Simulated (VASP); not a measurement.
# B2W (P6/mmm) in VASP: relaxation of shape and atoms at fixed volume with r2SCAN

Aim: the relaxation of shape and atoms at fixed volume of B2W with r2SCAN.

Program: VASP 6.6.1. These are calculated values, not measurements. Logs are shortened: lines on timing, memory, paths and dates and some standing lists are left out, and cuts for length are marked.

## 1. The cell of the first run

Symmetry: P6/mmm, No. 191, hexagonal system. The conventional cell has a = 3.036 Å, b = 3.036 Å, c = 3.385 Å, α = 90.00°, β = 90.00°, γ = 120.00°. B (site symmetry -6m2) has 3 B at 1.75 Å within 2.3 Å. W (site symmetry 6/mmm) has 12 B at 2.44 Å and 6 W at 3.04 Å within 3.2 Å.

## 2. Relaxation of shape and atoms at fixed volume, r2SCAN (9.01 Å³/atom)

POSCAR reads:

```
B2W
1.0
    3.0361239124      0.0000000000      0.0000000000
   -1.5180619562      2.6293604372      0.0000000000
    0.0000000000      0.0000000000      3.3845632914
B W
2 1
Direct
    0.3333333333      0.6666666667      0.5000000000
    0.6666666667      0.3333333333      0.5000000000
    0.0000000000      0.0000000000      0.0000000000
```

INCAR.step1 reads:

```
  PREC = Accurate
  ENCUT = 600
  ISMEAR = 0
  SIGMA = 0.1
  LREAL = False
  LASPH = True
  NELM = 60
  GGA = PE
  ALGO = Normal
  EDIFF = 1E-4
  LWAVE = True
  LCHARG = False
```

INCAR.step2 reads:

```
  PREC = Accurate
  ENCUT = 600
  EDIFF = 1E-6
  ISMEAR = 0
  SIGMA = 0.1
  LREAL = False
  LASPH = True
  NELM = 60
  ALGO = Normal
  ISIF = 4
  LWAVE = False
  LCHARG = False
  METAGGA = R2SCAN
  LMIXTAU = True
  IBRION = 2
  NSW = 50
  EDIFFG = -0.01
  ISTART = 1
```

KPOINTS reads:

```
regular mesh
0
Gamma
  18 18 12
```

Potentials or basis: VASP PAW PBE potentials, release 64 (B, W_sv).

Launch:

```sh
$ cat potpaw_PBE.64/B/POTCAR potpaw_PBE.64/W_sv/POTCAR > POTCAR
$ cp INCAR.step1 INCAR
$ mpirun -np 1 vasp_std > vasp.out
$ cp INCAR.step2 INCAR
$ mpirun -np 1 vasp_std > vasp.out
```

OUTCAR:

```text
PREC = Accurate
   ENCUT = 600
   EDIFF = 1E-6
   ISMEAR = 0
   LREAL = False
   LASPH = True
   NELM = 60
   ISIF = 4
   METAGGA = R2SCAN
   IBRION = 2
   NSW = 50
   EDIFFG = -0.01
   ISTART = 1

 ion  position               nearest neighbor table
   1  0.333  0.667  0.500-   2 1.75   2 1.75   2 1.75   3 2.44   3 2.44   3 2.44   3 2.44   3 2.44
                             3 2.44
   2  0.667  0.333  0.500-   1 1.75   1 1.75   1 1.75   3 2.44   3 2.44   3 2.44   3 2.44   3 2.44
                             3 2.44
   3  0.000  0.000  0.000-   1 2.44   2 2.44   1 2.44   2 2.44   2 2.44   2 2.44   1 2.44   1 2.44
                             2 2.44   2 2.44   1 2.44   1 2.44

  LATTYP: Found a hexagonal cell.
 ALAT       =     3.0361239124
 C/A-ratio  =     1.1147645449

  Lattice vectors:

 A1 = (   3.0361239124,   0.0000000000,   0.0000000000)
 A2 = (  -1.5180619562,   2.6293604372,   0.0000000000)
 A3 = (   0.0000000000,   0.0000000000,   3.3845632914)

Analysis of symmetry for initial positions (statically):
=====================================================================
 Subroutine PRICEL returns:
 Original cell was already a primitive cell.

 Routine SETGRP: Setting up the symmetry group for a
 hexagonal supercell.

 Subroutine GETGRP returns: Found 24 space group operations
 (whereof 24 operations were pure point group operations)
 out of a pool of 24 trial point group operations.

The static configuration has the point symmetry D_6h.

Analysis of symmetry for dynamics (positions and initial velocities):
=====================================================================
 Subroutine PRICEL returns:
 Original cell was already a primitive cell.

 Routine SETGRP: Setting up the symmetry group for a
 hexagonal supercell.

 Subroutine GETGRP returns: Found 24 space group operations
 (whereof 24 operations were pure point group operations)
 out of a pool of 24 trial point group operations.

The dynamic configuration has the point symmetry D_6h.

 Subroutine INISYM returns: Found 24 space group operations
 (whereof 24 operations are pure point group operations),
 and found     1 'primitive' translations

----------------------------------------------------------------------------------------

                                     Primitive cell

  volume of cell :      27.0192
[... 110 lines left out ...]
     AMIX     =   0.40;   BMIX     =  1.00
     AMIX_MAG =   1.60;   BMIX_MAG =  1.00
  volume/ion in A,a.u.               =       9.01        60.78
  Fermi-wavevector in a.u.,A,eV,Ry     =   1.480906  2.798506 29.838689  2.193082
  Thomas-Fermi vector in A             =   2.594882
   LORBIT       =      0    0 simple, 1 ext, 2 COOP (PROOUT), +10 PAW based schemes
   METAGGA = R2SCAN    functional components
   LHFCALC =     F    Hartree Fock is set to
   AEXX    =    0.0000 exact exchange contribution
   IVDW    =     0    specifies the selected vdW correction
   LEPSILON=     F    determine dielectric tensor
   LRPA    =     F    only Hartree local field effects (RPA)
 conjugate gradient relaxation of ions
 non-spin polarized calculation
 Gauss-broadening in eV      SIGMA  =   0.10
  energy-cutoff  :      600.00
  volume of cell :       27.02
 maximum number of plane-waves:       927
   NGX = 13   NGY = 13   NGZ = 13

--------------------------------------- Ionic step        1  -------------------------------------------

 number of electron      20.0000000 magnetization

 Free energy of the ion-electron system (eV)
  ---------------------------------------------------
  ext. energy  EPLUGINS =         0.00000000
  ---------------------------------------------------
  free energy    TOTEN  =       -66.13208579 eV

  energy without entropy =      -66.12483372  energy(sigma->0) =      -66.12845976

------------------------ aborting loop because EDIFF is reached ----------------------------------------

  FORCE on cell =-STRESS in cart. coord.  units (eV):
  Direction    XX          YY          ZZ          XY          YZ          ZX
  --------------------------------------------------------------------------------------
  -------------------------------------------------------------------------------------
  Total       -1.5006622     -1.5006622     -1.3061692      0.0000000     -0.0000000      0.0000000
  in kB      -88.9859140    -88.9859140    -77.4529158      0.0000000     -0.0000000      0.0000000
  external PRESSURE =     -85.1415813 kB  Pullay stress =       0.0000000 kB
[... 135 lines left out ...]
--------------------------------------- Ionic step        5  -------------------------------------------

 number of electron      20.0000000 magnetization

 Free energy of the ion-electron system (eV)
  ---------------------------------------------------
  ext. energy  EPLUGINS =         0.00000000
  ---------------------------------------------------
  free energy    TOTEN  =       -66.13256520 eV

  energy without entropy =      -66.12500502  energy(sigma->0) =      -66.12878511

 E-fermi :  11.7356     XC(G=0): -14.6146

 val. band max:       11.7290805213   @ k =   0.3333   0.1111   0.3333
 cond. band min:      11.7420025182   @ k =   0.2222   0.1667   0.0833
 fundamental gap:      0.0129219969
 Fermi energy:        11.7355515334

 k-point     1 :       0.0000    0.0000    0.0000
  band No.  band energies     occupation
      1     -65.3164      2.00000
      2     -29.0057      2.00000
      3     -28.6441      2.00000
      4     -28.6441      2.00000
      5      -4.8410      2.00000
      6       5.9545      2.00000
      7       6.8783      2.00000
      8       6.8783      2.00000
      9       7.0540      2.00000
     10      12.2939      0.00000
     11      12.2939      0.00000
     12      14.1705      0.00000
     13      14.1705      0.00000
     14      16.1942      0.00000
[... 377 lines left out ...]
      1     -65.2786      2.00000
      2     -29.1783      2.00000
      3     -28.9121      2.00000
      4     -28.8175      2.00000
      5      -0.8020      2.00000
      6       1.1104      2.00000
      7       5.0094      2.00000
      8       5.3362      2.00000
      9       7.9774      2.00000
     10       9.7950      2.00000
     11      12.6975      0.00000
     12      14.4746      0.00000
     13      14.8112      0.00000
     14      17.6821      0.00000

 [... further k-points ...]

------------------------ aborting loop because EDIFF is reached ----------------------------------------

  FORCE on cell =-STRESS in cart. coord.  units (eV):
  Direction    XX          YY          ZZ          XY          YZ          ZX
  --------------------------------------------------------------------------------------
  -------------------------------------------------------------------------------------
  Total       -1.3974071     -1.3974071     -1.3944699     -0.0000000     -0.0000000      0.0000000
  in kB      -82.8631156    -82.8631156    -82.6889502     -0.0000000     -0.0000000      0.0000000
  external PRESSURE =     -82.8050604 kB  Pullay stress =       0.0000000 kB
[... 18 lines left out ...]
  FREE ENERGIE OF THE ION-ELECTRON SYSTEM (eV)
  ---------------------------------------------------
  free  energy   TOTEN  =       -66.1325652001 eV

  energy  without entropy=      -66.1250050202  energy(sigma->0) =      -66.12878511

 reached required accuracy - stopping structural energy minimisation
```

OUTCAR.step1:

```text
PREC = Accurate
   ENCUT = 600
   ISMEAR = 0
   LREAL = False
   LASPH = True
[... 636 lines left out ...]
     -0.00000      1.75291      1.69228        -0.000000      0.000000      0.000000
      1.51806      0.87645      1.69228         0.000000     -0.000000      0.000000
      0.00000      0.00000      0.00000        -0.000000      0.000000      0.000000
 -----------------------------------------------------------------------------------
    total drift:                               -0.000000      0.000000     -0.000000

  FREE ENERGIE OF THE ION-ELECTRON SYSTEM (eV)
  ---------------------------------------------------
  free  energy   TOTEN  =       -26.5930932839 eV

  energy  without entropy=      -26.5855914517  energy(sigma->0) =      -26.58934237
```

OSZICAR.step1:

```text
N       E                     dE             d eps       ncg     rms          rms(c)
DAV:   1     0.126289987970E+03    0.12629E+03   -0.11572E+04  7252   0.169E+03
DAV:   2    -0.256922909423E+02   -0.15198E+03   -0.14899E+03  8086   0.409E+02
DAV:   3    -0.302409215013E+02   -0.45486E+01   -0.44146E+01  9702   0.613E+01
DAV:   4    -0.302745896799E+02   -0.33668E-01   -0.33638E-01  7888   0.561E+00
DAV:   5    -0.302748835310E+02   -0.29385E-03   -0.29384E-03  9670   0.526E-01    0.277E+01
DAV:   6    -0.266376712785E+02    0.36372E+01   -0.20138E+01  8680   0.323E+01    0.697E+00
DAV:   7    -0.266080205060E+02    0.29651E-01   -0.57143E-01  7630   0.622E+00    0.487E+00
DAV:   8    -0.265932699520E+02    0.14751E-01   -0.20662E-02  9130   0.129E+00    0.206E-01
DAV:   9    -0.265931079364E+02    0.16202E-03   -0.66292E-04  8152   0.223E-01    0.439E-02
DAV:  10    -0.265930932839E+02    0.14652E-04   -0.89255E-05  4756   0.724E-02
   1 F= -.26593093E+02 E0= -.26589342E+02  d E =-.750183E-02
```

It took 6 min on 1 thread of Intel Xeon 6975P-C (Granite Rapids), shared host; peak memory 0.24 GiB.

What came out:

```yaml
Free_energy: -66.1326 eV
Energy_gained_by_relaxing: 0.2 meV/atom
Ionic_steps: 5
Pressure_after_relaxing: -8.3 GPa
Band_gap_on_the_k_mesh: zero (bands 10 and 11 overlap by 3.37 eV)
```

Step by step:
```tsv
step	energy change (eV)	largest force (eV/Å)	pressure (GPa)	volume (Å³)
1	0.0000	0.0000	-8.51	27.02
2	-0.0003	0.0000	-8.42	27.02
3	-0.0004	0.0000	-8.34	27.02
4	-0.0004	0.0000	-8.19	27.02
5	-0.0005	0.0000	-8.28	27.02
```

Final structure:
```
B W
1.0
     3.02892    0.00000    0.00000
    -1.51446    2.62312    0.00000
     0.00000    0.00000    3.40069
B W
2 1
Cartesian
  0.0000 1.7487 1.7003
  1.5145 0.8744 1.7003
  0.0000 0.0000 0.0000
```

Caveat: the PAW data sets were made with another functional, which shifts forces and pressure a little; spin-orbit coupling is left out, which moves the levels of the heavy elements.
